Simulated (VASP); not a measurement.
# Li2MnO2 (P-3m1) in VASP: further runs

The runs below take Li2MnO2 through single point, with PBEsol+U.

Everything below comes from runs of VASP 6.6.1. Logs are shortened: lines on timing, memory, paths and dates and some standing lists are left out, and cuts for length are marked.

## Step 1: The cell of the first run

It takes space group P-3m1 (No. 164, trigonal). The conventional cell has a = 3.195 Å, b = 3.195 Å, c = 5.303 Å, α = 90.00°, β = 90.00°, γ = 120.00°. Within 2.5 Å of Li (site symmetry 3m) lie 4 O at 1.91 to 1.99 Å and 3 Li at 2.18 Å. Within 3.0 Å of Mn (site symmetry -3m) lie 6 O at 2.27 Å and 6 Li at 2.78 Å. Within 2.5 Å of O (site symmetry 3m) lie 4 Li at 1.91 to 1.99 Å and 3 Mn at 2.27 Å.

## Step 2: Single point, PBEsol+U, non-collinear spin, typed start, spin-orbit coupling

The input, INCAR:

```
PREC     = Accurate       # precision mode
ENCUT    = 520            # plane-wave cutoff, eV
EDIFF    = 1E-7           # SCF threshold, eV
ISMEAR   = 0              # smearing method
SIGMA    = 0.05           # smearing width, eV
LREAL    = F              # projectors in reciprocal space
LASPH    = T              # aspherical terms in the spheres
NELM     = 150            # most SCF steps
ALGO     = Normal         # electronic algorithm
ISIF     = 2              # what is computed and relaxed
LWAVE    = F              # write WAVECAR
LCHARG   = F              # write CHGCAR
LNONCOLLINEAR= T              # non-collinear magnetism
MAGMOM   = 0 0 0 0 0 0 0 0 5 0 0 0 0 0 0 # initial moments
LORBIT   = 11             # projections on sites
LSORBIT  = T              # spin-orbit coupling
GGA_COMPAT= F            
LORBMOM  = T            
LMAXMIX  = 4              # l up to which the mixer works
LDAU     = T              # DFT+U
LDAUTYPE = 2            
LDAUL    = -1 2 -1        # shell
LDAUU    = 0 5 0          # U, eV
LDAUJ    = 0 0 0        
LDAUPRINT= 1            
GGA      = PS             # functional
NBANDS   = 46             # bands
```

The input, KPOINTS:

```
Automatic mesh
0
Gamma
  7 7 4
```

The input, POSCAR:

```
Li2MnO2
1.0
    3.1950000900      0.0000000000      0.0000000000
   -1.5975000400      2.7669512400      0.0000000000
    0.0000000000      0.0000000000      5.3030009800
Li Mn O
2 1 2
Direct
    0.6666666667      0.3333333333      0.3910000000
    0.3333333333      0.6666666667      0.6090000000
    0.0000000000      0.0000000000      0.0000000000
    0.3333333333      0.6666666667      0.2490000000
    0.6666666667      0.3333333333      0.7510000000
```

Potentials or basis: VASP PAW PBE potentials, release 64 (Li_sv, Mn_pv, O).

Run with:

```bash
$ cat potpaw_PBE.64/Li_sv/POTCAR potpaw_PBE.64/Mn_pv/POTCAR potpaw_PBE.64/O/POTCAR > POTCAR
$ mpirun -np 1 vasp_ncl > vasp.out
```

OUTCAR:

```text
PREC = Accurate
   ENCUT = 520
   EDIFF = 1E-7
   ISMEAR = 0
   LREAL = F
   LASPH = T
   NELM = 150
   ISIF = 2
   LNONCOLLINEAR = T
   LORBIT = 11
   LSORBIT = T
   GGA = PS

 ion  position               nearest neighbor table
   1  0.667  0.333  0.391-   5 1.91   4 1.99   4 1.99   4 1.99   2 2.18   2 2.18   2 2.18   3 2.78
                             3 2.78   3 2.78
   2  0.333  0.667  0.609-   4 1.91   5 1.99   5 1.99   5 1.99   1 2.18   1 2.18   1 2.18   3 2.78
                             3 2.78   3 2.78
   3  0.000  0.000  0.000-   4 2.27   5 2.27   4 2.27   5 2.27   5 2.27   4 2.27   1 2.78   2 2.78
                             2 2.78   1 2.78   2 2.78   1 2.78
   4  0.333  0.667  0.249-   2 1.91   1 1.99   1 1.99   1 1.99   3 2.27   3 2.27   3 2.27
   5  0.667  0.333  0.751-   1 1.91   2 1.99   2 1.99   2 1.99   3 2.27   3 2.27   3 2.27

  LATTYP: Found a hexagonal cell.
 ALAT       =     3.1950000900
 C/A-ratio  =     1.6597811676

  Lattice vectors:

 A1 = (   3.1950000900,   0.0000000000,   0.0000000000)
 A2 = (  -1.5975000400,   2.7669512400,   0.0000000000)
 A3 = (   0.0000000000,   0.0000000000,   5.3030009800)

Analysis of symmetry for initial positions (statically):
=====================================================================
 Subroutine PRICEL returns:
 Original cell was already a primitive cell.

 Routine SETGRP: Setting up the symmetry group for a
 hexagonal supercell.

 Subroutine GETGRP returns: Found 12 space group operations
 (whereof 12 operations were pure point group operations)
 out of a pool of 24 trial point group operations.

The static configuration has the point symmetry D_3d.

Analysis of symmetry for dynamics (positions and initial velocities):
=====================================================================
 Subroutine PRICEL returns:
 Original cell was already a primitive cell.

 Routine SETGRP: Setting up the symmetry group for a
 hexagonal supercell.

 Subroutine GETGRP returns: Found 12 space group operations
 (whereof 12 operations were pure point group operations)
 out of a pool of 24 trial point group operations.

The dynamic configuration has the point symmetry D_3d.

Analysis of structural, dynamic, and magnetic symmetry:
=====================================================================
 Subroutine PRICEL returns:
 Original cell was already a primitive cell.

 Routine SETGRP: Setting up the symmetry group for a
 hexagonal supercell.
[... 1357 lines left out ...]
    total drift:                                0.000000      0.000000      0.000000

  FREE ENERGIE OF THE ION-ELECTRON SYSTEM (eV)
  ---------------------------------------------------
  free  energy   TOTEN  =       -30.7174544590 eV

  energy  without entropy=      -30.7174544590  energy(sigma->0) =      -30.71745446

 orbital moment (x)

 # of ion     p       d       tot
 ----------------------------------------
  1        -0.000   0.000  -0.000
  2        -0.000   0.000  -0.000
  3         0.000   0.000   0.000
  4         0.000   0.000   0.000
  5         0.000   0.000   0.000
 ----------------------------------------
            0.000   0.000   0.000

 orbital moment (y)

 # of ion     p       d       tot
 ----------------------------------------
  1        -0.000   0.000  -0.000
  2        -0.000   0.000  -0.000
  3        -0.000   0.000   0.000
  4         0.000   0.000   0.000
  5         0.000   0.000   0.000
 ----------------------------------------
            0.000   0.000   0.000

 orbital moment (z)

 # of ion     p       d       tot
 ----------------------------------------
  1         0.000   0.000   0.000
  2         0.000   0.000   0.000
  3        -0.000   0.000  -0.000
  4         0.000   0.000   0.000
  5         0.000   0.000   0.000
 ----------------------------------------
           -0.000   0.000   0.000

 Spin-Orbit-Coupling matrix elements

 Ion:    1  E_soc:     -0.0000003
 l=   1
     0.0000000    -0.0000000    -0.0000000
    -0.0000000     0.0000000    -0.0000000
    -0.0000000    -0.0000000     0.0000000
 l=   2
     0.0000000     0.0000000     0.0000000     0.0000000     0.0000000
     0.0000000     0.0000000     0.0000000     0.0000000     0.0000000
     0.0000000     0.0000000     0.0000000     0.0000000     0.0000000
     0.0000000     0.0000000     0.0000000     0.0000000     0.0000000
     0.0000000     0.0000000     0.0000000     0.0000000     0.0000000
 l=   3
     0.0000000     0.0000000     0.0000000     0.0000000     0.0000000     0.0000000     0.0000000
     0.0000000     0.0000000     0.0000000     0.0000000     0.0000000     0.0000000     0.0000000
     0.0000000     0.0000000     0.0000000     0.0000000     0.0000000     0.0000000     0.0000000
     0.0000000     0.0000000     0.0000000     0.0000000     0.0000000     0.0000000     0.0000000
[... 69 lines left out ...]
 l=   2
     0.0000000     0.0000000     0.0000000     0.0000000     0.0000000
     0.0000000     0.0000000     0.0000000     0.0000000     0.0000000
     0.0000000     0.0000000     0.0000000     0.0000000     0.0000000
     0.0000000     0.0000000     0.0000000     0.0000000     0.0000000
     0.0000000     0.0000000     0.0000000     0.0000000     0.0000000
 l=   3
     0.0000000     0.0000000     0.0000000     0.0000000     0.0000000     0.0000000     0.0000000
     0.0000000     0.0000000     0.0000000     0.0000000     0.0000000     0.0000000     0.0000000
     0.0000000     0.0000000     0.0000000     0.0000000     0.0000000     0.0000000     0.0000000
     0.0000000     0.0000000     0.0000000     0.0000000     0.0000000     0.0000000     0.0000000
     0.0000000     0.0000000     0.0000000     0.0000000     0.0000000     0.0000000     0.0000000
     0.0000000     0.0000000     0.0000000     0.0000000     0.0000000     0.0000000     0.0000000
     0.0000000     0.0000000     0.0000000     0.0000000     0.0000000     0.0000000     0.0000000

 total charge

# of ion       s       p       d       tot
------------------------------------------
    1        2.038   0.099   0.000   2.137
    2        2.038   0.099   0.000   2.137
    3        0.206   6.176   4.939  11.320
    4        1.539   3.455   0.000   4.994
    5        1.539   3.455   0.000   4.994
--------------------------------------------------
tot          7.360  13.284   4.939  25.584

 magnetization (x)

# of ion       s       p       d       tot
------------------------------------------
    1        0.000   0.000   0.000   0.000
    2        0.000  -0.000   0.000  -0.000
    3       -0.000   0.000  -0.000  -0.000
    4        0.000  -0.000   0.000  -0.000
    5        0.000  -0.000   0.000  -0.000
--------------------------------------------------
tot          0.000  -0.000  -0.000  -0.000

 magnetization (y)

# of ion       s       p       d       tot
------------------------------------------
    1       -0.000  -0.000   0.000  -0.000
    2       -0.000  -0.000   0.000  -0.000
    3        0.000  -0.000   0.000  -0.000
    4        0.000   0.000   0.000   0.000
    5        0.000  -0.000   0.000  -0.000
--------------------------------------------------
tot          0.000  -0.000   0.000  -0.000

 magnetization (z)

# of ion       s       p       d       tot
------------------------------------------
    1        0.001   0.002   0.000   0.003
    2        0.001   0.002   0.000   0.003
    3        0.026   0.023   4.581   4.631
    4        0.009   0.057   0.000   0.066
    5        0.009   0.057   0.000   0.066
--------------------------------------------------
tot          0.046   0.140   4.581   4.767
```

OSZICAR:

```text
N       E                     dE             d eps       ncg     rms          rms(c)
DAV:   1     0.364468853368E+03    0.36447E+03   -0.15677E+04  3364   0.158E+03
DAV:   2     0.743521456878E+01   -0.35703E+03   -0.33078E+03  3326   0.471E+02
[... 13 lines left out ...]
DAV:  16    -0.307174550392E+02    0.22251E-05   -0.61906E-05  3710   0.541E-02    0.486E-03
DAV:  17    -0.307174548122E+02    0.22698E-06   -0.13697E-05  3616   0.273E-02    0.263E-03
DAV:  18    -0.307174547323E+02    0.79892E-07   -0.62917E-06  3306   0.197E-02    0.188E-03
DAV:  19    -0.307174544925E+02    0.23975E-06   -0.31155E-06  3312   0.145E-02    0.785E-04
DAV:  20    -0.307174544970E+02   -0.44884E-08   -0.14370E-06  3312   0.959E-03    0.613E-04
DAV:  21    -0.307174544590E+02    0.38063E-07   -0.91203E-07  3300   0.706E-03
   1 F= -.30717454E+02 E0= -.30717454E+02  d E =-.971319E-14  mag=    -0.0000    -0.0000     4.9988
```

Wall time 3.7 min (1 thread of Intel Xeon Platinum 8259CL at 2.50GHz (Skylake/Cascade Lake), shared host); peak memory 0.32 GiB.

Results:

```
Free energy                                           : -30.7175 eV
Largest force                                         : 0.872 eV/Å
Net moment                                            : 5.00 μB per cell
Valence electrons inside the program's atomic spheres : Li 2.14; Mn 11.32; O 4.99
```

Forces on the atoms (eV/Å):
```
Li   0.000  0.000 -0.872
Li   0.000  0.000  0.872
Mn   0.000  0.000  0.000
O    0.000  0.000 -0.031
O    0.000  0.000  0.031
```

Moments on the atoms (μB; x, y, z):
```
Li  0.00 0.00 0.00
Li  0.00 0.00 0.00
Mn  0.00 0.00 4.63
O   0.00 0.00 0.07
O   0.00 0.00 0.07
```

Caveat: the PAW data sets were made with another functional, which shifts forces and pressure a little; a cell with one magnetic atom can't hold antiferromagnetic order, which such compounds often take. The state reached can hang on the start; a lower one may exist.

## Step 3: Single point, PBEsol+U, non-collinear spin, twin_end start, spin-orbit coupling

The input, INCAR:

```
SYSTEM = Li2MnO2
PREC = Accurate
ENCUT = 520
EDIFF = 1E-6
ISMEAR = 0
SIGMA = 0.05
LREAL = .False.
LASPH = .True.
NELM = 150
ALGO = Normal
ISIF = 2
LWAVE = .False.
LCHARG = .False.
LNONCOLLINEAR = .True.
MAGMOM = 0 0 0.05 0 0 0.05 0 0 4.74 0 0 0.29 0 0 0.29
LORBIT = 11
LSORBIT = .True.
GGA_COMPAT = .False.
LORBMOM = .True.
LMAXMIX = 4
LDAU = .True.
LDAUTYPE = 2
LDAUL = -1 2 -1
LDAUU = 0 5 0
LDAUJ = 0 0 0
LDAUPRINT = 1
GGA = PS
NBANDS = 46
```

The input, KPOINTS:

```
Automatic mesh
0
Gamma
  7 7 4
  0 0 0
```

POSCAR is that of step 2.

Potentials or basis: VASP PAW PBE potentials, release 64 (Li_sv, Mn_pv, O).

Run with:

```bash
$ cat potpaw_PBE.64/Li_sv/POTCAR potpaw_PBE.64/Mn_pv/POTCAR potpaw_PBE.64/O/POTCAR > POTCAR
$ mpirun -np 1 vasp_ncl > vasp.out
```

OUTCAR:

```text
SYSTEM = Li2MnO2
   PREC = Accurate
   ENCUT = 520
   EDIFF = 1E-6
   ISMEAR = 0
   LREAL = .False.
   LASPH = .True.
   NELM = 150
   ISIF = 2
   LNONCOLLINEAR = .True.
   LORBIT = 11
   LSORBIT = .True.
   GGA = PS

 ion  position               nearest neighbor table
   1  0.667  0.333  0.391-   5 1.91   4 1.99   4 1.99   4 1.99   2 2.18   2 2.18   2 2.18   3 2.78
                             3 2.78   3 2.78
   2  0.333  0.667  0.609-   4 1.91   5 1.99   5 1.99   5 1.99   1 2.18   1 2.18   1 2.18   3 2.78
                             3 2.78   3 2.78
   3  0.000  0.000  0.000-   4 2.27   5 2.27   4 2.27   5 2.27   5 2.27   4 2.27   1 2.78   2 2.78
                             2 2.78   1 2.78   2 2.78   1 2.78
   4  0.333  0.667  0.249-   2 1.91   1 1.99   1 1.99   1 1.99   3 2.27   3 2.27   3 2.27
   5  0.667  0.333  0.751-   1 1.91   2 1.99   2 1.99   2 1.99   3 2.27   3 2.27   3 2.27

  LATTYP: Found a hexagonal cell.
 ALAT       =     3.1950000900
 C/A-ratio  =     1.6597811676

  Lattice vectors:

 A1 = (   3.1950000900,   0.0000000000,   0.0000000000)
 A2 = (  -1.5975000400,   2.7669512400,   0.0000000000)
 A3 = (   0.0000000000,   0.0000000000,   5.3030009800)

Analysis of symmetry for initial positions (statically):
=====================================================================
 Subroutine PRICEL returns:
 Original cell was already a primitive cell.

 Routine SETGRP: Setting up the symmetry group for a
 hexagonal supercell.

 Subroutine GETGRP returns: Found 12 space group operations
 (whereof 12 operations were pure point group operations)
 out of a pool of 24 trial point group operations.

The static configuration has the point symmetry D_3d.

Analysis of symmetry for dynamics (positions and initial velocities):
=====================================================================
 Subroutine PRICEL returns:
 Original cell was already a primitive cell.

 Routine SETGRP: Setting up the symmetry group for a
 hexagonal supercell.

 Subroutine GETGRP returns: Found 12 space group operations
 (whereof 12 operations were pure point group operations)
 out of a pool of 24 trial point group operations.

The dynamic configuration has the point symmetry D_3d.

[... 1399 lines left out ...]
 ----------------------------------------
  1         0.000   0.000   0.000
  2         0.000   0.000   0.000
  3        -0.000   0.000  -0.000
  4         0.000   0.000   0.000
  5         0.000   0.000   0.000
 ----------------------------------------
           -0.000   0.000   0.000

 Spin-Orbit-Coupling matrix elements

 Ion:    1  E_soc:     -0.0000003
 l=   1
     0.0000000    -0.0000000    -0.0000000
    -0.0000000     0.0000000    -0.0000000
    -0.0000000    -0.0000000     0.0000000
 l=   2
     0.0000000     0.0000000     0.0000000     0.0000000     0.0000000
     0.0000000     0.0000000     0.0000000     0.0000000     0.0000000
     0.0000000     0.0000000     0.0000000     0.0000000     0.0000000
     0.0000000     0.0000000     0.0000000     0.0000000     0.0000000
     0.0000000     0.0000000     0.0000000     0.0000000     0.0000000
 l=   3
     0.0000000     0.0000000     0.0000000     0.0000000     0.0000000     0.0000000     0.0000000
     0.0000000     0.0000000     0.0000000     0.0000000     0.0000000     0.0000000     0.0000000
     0.0000000     0.0000000     0.0000000     0.0000000     0.0000000     0.0000000     0.0000000
     0.0000000     0.0000000     0.0000000     0.0000000     0.0000000     0.0000000     0.0000000
[... 69 lines left out ...]
 l=   2
     0.0000000     0.0000000     0.0000000     0.0000000     0.0000000
     0.0000000     0.0000000     0.0000000     0.0000000     0.0000000
     0.0000000     0.0000000     0.0000000     0.0000000     0.0000000
     0.0000000     0.0000000     0.0000000     0.0000000     0.0000000
     0.0000000     0.0000000     0.0000000     0.0000000     0.0000000
 l=   3
     0.0000000     0.0000000     0.0000000     0.0000000     0.0000000     0.0000000     0.0000000
     0.0000000     0.0000000     0.0000000     0.0000000     0.0000000     0.0000000     0.0000000
     0.0000000     0.0000000     0.0000000     0.0000000     0.0000000     0.0000000     0.0000000
     0.0000000     0.0000000     0.0000000     0.0000000     0.0000000     0.0000000     0.0000000
     0.0000000     0.0000000     0.0000000     0.0000000     0.0000000     0.0000000     0.0000000
     0.0000000     0.0000000     0.0000000     0.0000000     0.0000000     0.0000000     0.0000000
     0.0000000     0.0000000     0.0000000     0.0000000     0.0000000     0.0000000     0.0000000

 total charge

# of ion       s       p       d       tot
------------------------------------------
    1        2.038   0.099   0.000   2.137
    2        2.038   0.099   0.000   2.137
    3        0.206   6.176   4.939  11.321
    4        1.539   3.455   0.000   4.994
    5        1.539   3.455   0.000   4.994
--------------------------------------------------
tot          7.360  13.284   4.939  25.584

 magnetization (x)

# of ion       s       p       d       tot
------------------------------------------
    1        0.000  -0.000   0.000  -0.000
    2        0.000  -0.000   0.000  -0.000
    3       -0.000   0.000   0.000   0.000
    4       -0.000   0.000   0.000  -0.000
    5       -0.000   0.000   0.000  -0.000
--------------------------------------------------
tot         -0.000  -0.000   0.000  -0.000

 magnetization (y)

# of ion       s       p       d       tot
------------------------------------------
    1       -0.000   0.000   0.000   0.000
    2        0.000   0.000   0.000   0.000
    3        0.000  -0.000   0.000  -0.000
    4        0.000  -0.000   0.000  -0.000
    5        0.000  -0.000   0.000  -0.000
--------------------------------------------------
tot         -0.000  -0.000   0.000  -0.000

 magnetization (z)

# of ion       s       p       d       tot
------------------------------------------
    1        0.001   0.002   0.000   0.003
    2        0.001   0.002   0.000   0.003
    3        0.026   0.023   4.581   4.631
    4        0.009   0.057   0.000   0.066
    5        0.009   0.057   0.000   0.066
--------------------------------------------------
tot          0.046   0.140   4.581   4.767
```

OSZICAR:

```text
N       E                     dE             d eps       ncg     rms          rms(c)
DAV:   1     0.364369108998E+03    0.36437E+03   -0.15677E+04  3364   0.158E+03
DAV:   2     0.761048069310E+01   -0.35676E+03   -0.33034E+03  3320   0.470E+02
DAV:   3    -0.310845155699E+02   -0.38695E+02   -0.38024E+02  4248   0.150E+02
DAV:   4    -0.340292096138E+02   -0.29447E+01   -0.28721E+01  5700   0.337E+01
DAV:   5    -0.341750308301E+02   -0.14582E+00   -0.14562E+00  4438   0.595E+00    0.147E+01
DAV:   6    -0.303650512183E+02    0.38100E+01   -0.24874E+01  4234   0.498E+01    0.165E+01
DAV:   7    -0.307776486957E+02   -0.41260E+00   -0.31337E+00  3714   0.166E+01    0.929E+00
DAV:   8    -0.307383289816E+02    0.39320E-01   -0.44635E-01  4086   0.535E+00    0.561E+00
DAV:   9    -0.307188627968E+02    0.19466E-01   -0.13280E-01  3666   0.360E+00    0.590E-01
DAV:  10    -0.307169169115E+02    0.19459E-02   -0.28211E-02  4284   0.193E+00    0.289E-01
DAV:  11    -0.307173796201E+02   -0.46271E-03   -0.47187E-03  3730   0.496E-01    0.159E-01
DAV:  12    -0.307174111908E+02   -0.31571E-04   -0.66787E-04  4372   0.259E-01    0.433E-02
DAV:  13    -0.307174492858E+02   -0.38095E-04   -0.25970E-04  3906   0.122E-01    0.376E-02
DAV:  14    -0.307174562083E+02   -0.69224E-05   -0.12678E-04  3728   0.839E-02    0.154E-02
DAV:  15    -0.307174576492E+02   -0.14410E-05   -0.11051E-04  3606   0.748E-02    0.145E-02
DAV:  16    -0.307174543954E+02    0.32539E-05   -0.46505E-05  3340   0.469E-02    0.540E-03
DAV:  17    -0.307174548419E+02   -0.44657E-06   -0.71128E-06  3456   0.197E-02
   1 F= -.30717455E+02 E0= -.30717455E+02  d E =-.101806E-13  mag=    -0.0000    -0.0000     4.9988
```

Run time: 3 min. Hardware: 1 thread of Intel Xeon Platinum 8259CL at 2.50GHz (Skylake/Cascade Lake), shared host; peak memory 0.32 GiB.

What came out:

* Free energy: -30.7175 eV
* Largest force: 0.872 eV/Å
* Net moment: 5.00 μB per cell
* Valence electrons inside the program's atomic spheres: Li 2.14; Mn 11.32; O 4.99

Forces in eV/Å, atoms in the order of the input:
```
Li   0.000  0.000 -0.872
Li   0.000  0.000  0.872
Mn   0.000  0.000  0.000
O    0.000  0.000 -0.031
O    0.000  0.000  0.031
```

Moments on the atoms (μB; x, y, z):
```
Li  0.00 0.00 0.00
Li  0.00 0.00 0.00
Mn  0.00 0.00 4.63
O   0.00 0.00 0.07
O   0.00 0.00 0.07
```

Caveat: the PAW data sets were made with another functional, which shifts forces and pressure a little; a cell with one magnetic atom can't hold antiferromagnetic order, which such compounds often take. The state reached can hang on the start; a lower one may exist.
